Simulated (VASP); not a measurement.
# SrBr2 (P4_2/mnm) in VASP: single point with r2SCAN

Aim: the single point of SrBr2 with r2SCAN.

All numbers are computed with VASP 6.6.1; they aren't measurements. Logs are shortened: lines on timing, memory, paths and dates and some standing lists are left out, and cuts for length are marked.

## 1. The cell of the first run

Symmetry: P4_2/mnm, No. 136, tetragonal system. The conventional cell has a = 7.106 Å, b = 7.106 Å, c = 4.670 Å, α = 90.00°, β = 90.00°, γ = 90.00°. Sr (site symmetry mmm) has 6 Br at 3.05 to 3.06 Å within 4.0 Å. Within 4.0 Å of Br (site symmetry m2m) lie 3 Sr at 3.05 to 3.06 Å and 1 Br at 3.95 Å.

## 2. Single point, r2SCAN

POSCAR

```
SrBr2
1.0
    7.1062385016      0.0000000000      0.0000000000
    0.0000000000      7.1062385016      0.0000000000
    0.0000000000      0.0000000000      4.6697530625
Sr Br
2 4
Direct
    0.0000000000      0.0000000000      0.0000000000
    0.5000000000      0.5000000000      0.5000000000
    0.3036389708      0.3036389708      0.0000000000
    0.6963610292      0.6963610292      0.0000000000
    0.1963610292      0.8036389708      0.5000000000
    0.8036389708      0.1963610292      0.5000000000
```

INCAR.step1

```
PREC = Accurate
ENCUT = 520
ISMEAR = -1
SIGMA = 0.02
LREAL = False
LASPH = True
NELM = 60
NBANDS = 33
GGA = PE
ALGO = Normal
EDIFF = 1E-4
LWAVE = True
LCHARG = False
```

INCAR.step2

```
PREC = Accurate
ENCUT = 520
EDIFF = 1E-6
ISMEAR = -1
SIGMA = 0.02
LREAL = False
LASPH = True
NELM = 60
ALGO = Normal
ISIF = 2
LWAVE = False
LCHARG = True
METAGGA = R2SCAN
LMIXTAU = True
LELF = True
LVHAR = True
NBANDS = 33
ISTART = 1
```

KPOINTS

```
Automatic mesh
0
Gamma
  4 4 6
```

Potentials or basis: VASP PAW PBE potentials, release 64 (Sr_sv, Br).

The run is started by

```
$ cat potpaw_PBE.64/Sr_sv/POTCAR potpaw_PBE.64/Br/POTCAR > POTCAR
$ cp INCAR.step1 INCAR
$ mpirun -np 1 vasp_std > vasp.out
$ cp INCAR.step2 INCAR
$ mpirun -np 1 vasp_std > vasp.out
```

OUTCAR:

```text
PREC = Accurate
   ENCUT = 520
   EDIFF = 1E-6
   ISMEAR = -1
   LREAL = False
   LASPH = True
   NELM = 60
   ISIF = 2
   METAGGA = R2SCAN
   ISTART = 1

 ion  position               nearest neighbor table
   1  0.000  0.000  0.000-   3 3.05   4 3.05   5 3.06   6 3.06   5 3.06   6 3.06
   2  0.500  0.500  0.500-   5 3.05   6 3.05   3 3.06   4 3.06   3 3.06   4 3.06
   3  0.304  0.304  0.000-   1 3.05   2 3.06   2 3.06
   4  0.696  0.696  0.000-   1 3.05   2 3.06   2 3.06
   5  0.196  0.804  0.500-   2 3.05   1 3.06   1 3.06
   6  0.804  0.196  0.500-   2 3.05   1 3.06   1 3.06

  LATTYP: Found a simple tetragonal cell.
 ALAT       =     7.1062385016
 C/A-ratio  =     0.6571342999

  Lattice vectors:

 A1 = (   7.1062385016,   0.0000000000,   0.0000000000)
 A2 = (   0.0000000000,   7.1062385016,   0.0000000000)
 A3 = (   0.0000000000,   0.0000000000,   4.6697530625)

Analysis of symmetry for initial positions (statically):
=====================================================================
 Subroutine PRICEL returns:
 Original cell was already a primitive cell.

 Routine SETGRP: Setting up the symmetry group for a
 simple tetragonal supercell.

 Subroutine GETGRP returns: Found 16 space group operations
 (whereof  8 operations were pure point group operations)
 out of a pool of 16 trial point group operations.

The static configuration has the point symmetry D_2h.
 The point group associated with its full space group is D_4h.

Analysis of symmetry for dynamics (positions and initial velocities):
=====================================================================
 Subroutine PRICEL returns:
 Original cell was already a primitive cell.

 Routine SETGRP: Setting up the symmetry group for a
 simple tetragonal supercell.

 Subroutine GETGRP returns: Found 16 space group operations
 (whereof  8 operations were pure point group operations)
 out of a pool of 16 trial point group operations.

The dynamic configuration has the point symmetry D_2h.
 The point group associated with its full space group is D_4h.

 Subroutine INISYM returns: Found 16 space group operations
 (whereof  8 operations are pure point group operations),
 and found     1 'primitive' translations

----------------------------------------------------------------------------------------
[... 99 lines left out ...]
   NELM   =     60;   NELMIN=  2; NELMDL=  0     # of ELM steps
   EDIFF  = 0.1E-05   stopping-criterion for ELM
   LREAL  =      F    real-space projection
   EDIFFG = 0.1E-04   stopping-criterion for IOM
   NSW    =      0    number of steps for IOM
   IBRION =     -1    ionic relax: 0-MD 1-quasi-New 2-CG
   NFREE  =      0    steps in history (QN), initial steepest desc. (CG)
   ISIF   =      2    stress and relaxation
   ISYM   =      2    0-nonsym 1-usesym 2-fastsym
   POTIM  = 0.5000    time-step for ionic-motion
   TEBEG  =    0.0;   TEEND  =   0.0 temperature during run
   PSTRESS=    0.0 pullay stress
   NELECT =      48.0000    total number of electrons
   NUPDOWN=      -1.0000    fix difference up-down
   EMIN   =  10.00;   EMAX   =-10.00  energy-range for DOS
   EFERMI =   0.00;   METHOD = LEGACY
   ISMEAR =    -1;   SIGMA  =   0.02  broadening in eV -4-tet -1-fermi 0-gaus
   EFERMI_NEDOS =   21; number of points for ismear=-14 and -15
   IALGO  =     38    algorithm
   IMIX   =      4    mixing-type and parameters
     AMIX     =   0.40;   BMIX     =  1.00
     AMIX_MAG =   1.60;   BMIX_MAG =  1.00
  volume/ion in A,a.u.               =      39.30       265.23
  Fermi-wavevector in a.u.,A,eV,Ry     =   0.963010  1.819825 12.617881  0.927388
  Thomas-Fermi vector in A             =   2.092518
   LORBIT       =      0    0 simple, 1 ext, 2 COOP (PROOUT), +10 PAW based schemes
   METAGGA = R2SCAN    functional components
   LHFCALC =     F    Hartree Fock is set to
   AEXX    =    0.0000 exact exchange contribution
   IVDW    =     0    specifies the selected vdW correction
   LEPSILON=     F    determine dielectric tensor
   LRPA    =     F    only Hartree local field effects (RPA)
 non-spin polarized calculation
  energy-cutoff  :      520.00
  volume of cell :      235.82
 maximum number of plane-waves:      6409
 NGX is ok and might be reduce to    54
   NGX = 27   NGY = 27   NGZ = 17

 number of electron      48.0000004 magnetization

 Free energy of the ion-electron system (eV)
  ---------------------------------------------------
  ext. energy  EPLUGINS =         0.00000000
  ---------------------------------------------------
  free energy    TOTEN  =       -97.58763908 eV

  energy without entropy =      -97.58763908  energy(sigma->0) =      -97.58763908

 E-fermi :  -1.0580     XC(G=0):  -7.7290

 val. band max:       -1.5764923747   @ k =   0.0000   0.0000   0.0000
 cond. band min:       3.5348135332   @ k =   0.0000   0.0000   0.0000
 fundamental gap:      5.1113059079
 Fermi energy:        -1.0579756655

 k-point     1 :       0.0000    0.0000    0.0000
  band No.  band energies     occupation
      1     -36.0825      2.00000
      2     -36.0814      2.00000
      3     -17.6298      2.00000
      4     -17.6298      2.00000
      5     -17.4869      2.00000
      6     -17.4869      2.00000
[... 853 lines left out ...]
     32       5.8359      0.00000
     33       6.1148      0.00000

------------------------ aborting loop because EDIFF is reached ----------------------------------------

  FORCE on cell =-STRESS in cart. coord.  units (eV):
  Direction    XX          YY          ZZ          XY          YZ          ZX
  --------------------------------------------------------------------------------------
  -------------------------------------------------------------------------------------
  Total        0.0910071      0.0910071      0.1010089      0.0000000      0.0000000      0.0000000
  in kB        0.6183185      0.6183185      0.6862729      0.0000000      0.0000000      0.0000000
  external PRESSURE =       0.6409699 kB  Pullay stress =       0.0000000 kB

 VOLUME and BASIS-vectors are now :
 -----------------------------------------------------------------------------
  energy-cutoff  :      520.00
  volume of cell :      235.82
      direct lattice vectors                 reciprocal lattice vectors
     7.106238502  0.000000000  0.000000000     0.140721424  0.000000000  0.000000000
     0.000000000  7.106238502  0.000000000     0.000000000  0.140721424  0.000000000
     0.000000000  0.000000000  4.669753062     0.000000000  0.000000000  0.214144086

 POSITION                                       TOTAL-FORCE (eV/Angst)
 -----------------------------------------------------------------------------------
      0.00000      0.00000      0.00000        -0.000000      0.000000      0.000000
      3.55312      3.55312      2.33488        -0.000000      0.000000      0.000000
      2.15773      2.15773      0.00000        -0.002096     -0.002096      0.000000
      4.94851      4.94851      0.00000         0.002096      0.002096     -0.000000
      1.39539      5.71085      2.33488         0.002096     -0.002096      0.000000
      5.71085      1.39539      2.33488        -0.002096      0.002096      0.000000
 -----------------------------------------------------------------------------------
    total drift:                               -0.000000      0.000000      0.000000

  FREE ENERGIE OF THE ION-ELECTRON SYSTEM (eV)
  ---------------------------------------------------
  free  energy   TOTEN  =       -97.5876390793 eV

  energy  without entropy=      -97.5876390793  energy(sigma->0) =      -97.58763908
```

OUTCAR.step1:

```text
PREC = Accurate
   ENCUT = 520
   ISMEAR = -1
   LREAL = False
   LASPH = True
   NELM = 60
[... 1099 lines left out ...]
      4.94851      4.94851      0.00000        -0.002328     -0.002328     -0.000000
      1.39539      5.71085      2.33488        -0.002328      0.002328      0.000000
      5.71085      1.39539      2.33488         0.002328     -0.002328      0.000000
 -----------------------------------------------------------------------------------
    total drift:                               -0.000000      0.000000      0.000000

  FREE ENERGIE OF THE ION-ELECTRON SYSTEM (eV)
  ---------------------------------------------------
  free  energy   TOTEN  =       -22.6325081620 eV

  energy  without entropy=      -22.6325081619  energy(sigma->0) =      -22.63250816
```

OSZICAR.step1:

```text
N       E                     dE             d eps       ncg     rms          rms(c)
DAV:   1     0.335088077255E+03    0.33509E+03   -0.20751E+04  1584   0.125E+03
DAV:   2     0.863428038065E+01   -0.32645E+03   -0.31400E+03  2111   0.253E+02
DAV:   3    -0.220599988369E+02   -0.30694E+02   -0.30561E+02  2392   0.725E+01
DAV:   4    -0.229098523685E+02   -0.84985E+00   -0.84775E+00  2487   0.123E+01
DAV:   5    -0.229407100485E+02   -0.30858E-01   -0.30853E-01  2301   0.151E+00    0.202E+01
DAV:   6    -0.225823640439E+02    0.35835E+00   -0.82875E-01  2006   0.350E+00    0.123E+01
DAV:   7    -0.226317524917E+02   -0.49388E-01   -0.81660E-01  2155   0.390E+00    0.133E+00
DAV:   8    -0.226290485750E+02    0.27039E-02   -0.10571E-01  2175   0.120E+00    0.422E-01
DAV:   9    -0.226313003918E+02   -0.22518E-02   -0.39379E-03  2079   0.277E-01    0.120E-01
DAV:  10    -0.226321518190E+02   -0.85143E-03   -0.59565E-04  1879   0.103E-01    0.520E-02
DAV:  11    -0.226324883256E+02   -0.33651E-03   -0.31883E-04  1752   0.857E-02    0.153E-02
DAV:  12    -0.226325081620E+02   -0.19836E-04   -0.20304E-05  1417   0.240E-02
   1 F= -.22632508E+02 E0= -.22632508E+02  d E =-.168364E-10
```

It took 5.4 min on 1 thread of Intel Xeon 6975P-C (Granite Rapids), shared host; peak memory 0.45 GiB.

What came out:

```
Free energy            : -97.5876 eV
Pressure               : 0.1 GPa
Band gap on the k mesh : 5.11 eV
```

Forces on the atoms (eV/Å):
```
Sr   0.000  0.000  0.000
Sr   0.000  0.000  0.000
Br  -0.002 -0.002  0.000
Br   0.002  0.002  0.000
Br   0.002 -0.002  0.000
Br  -0.002  0.002  0.000
```

Caveat: the PAW data sets were made with another functional, which shifts forces and pressure a little. A k mesh can miss the band edges.
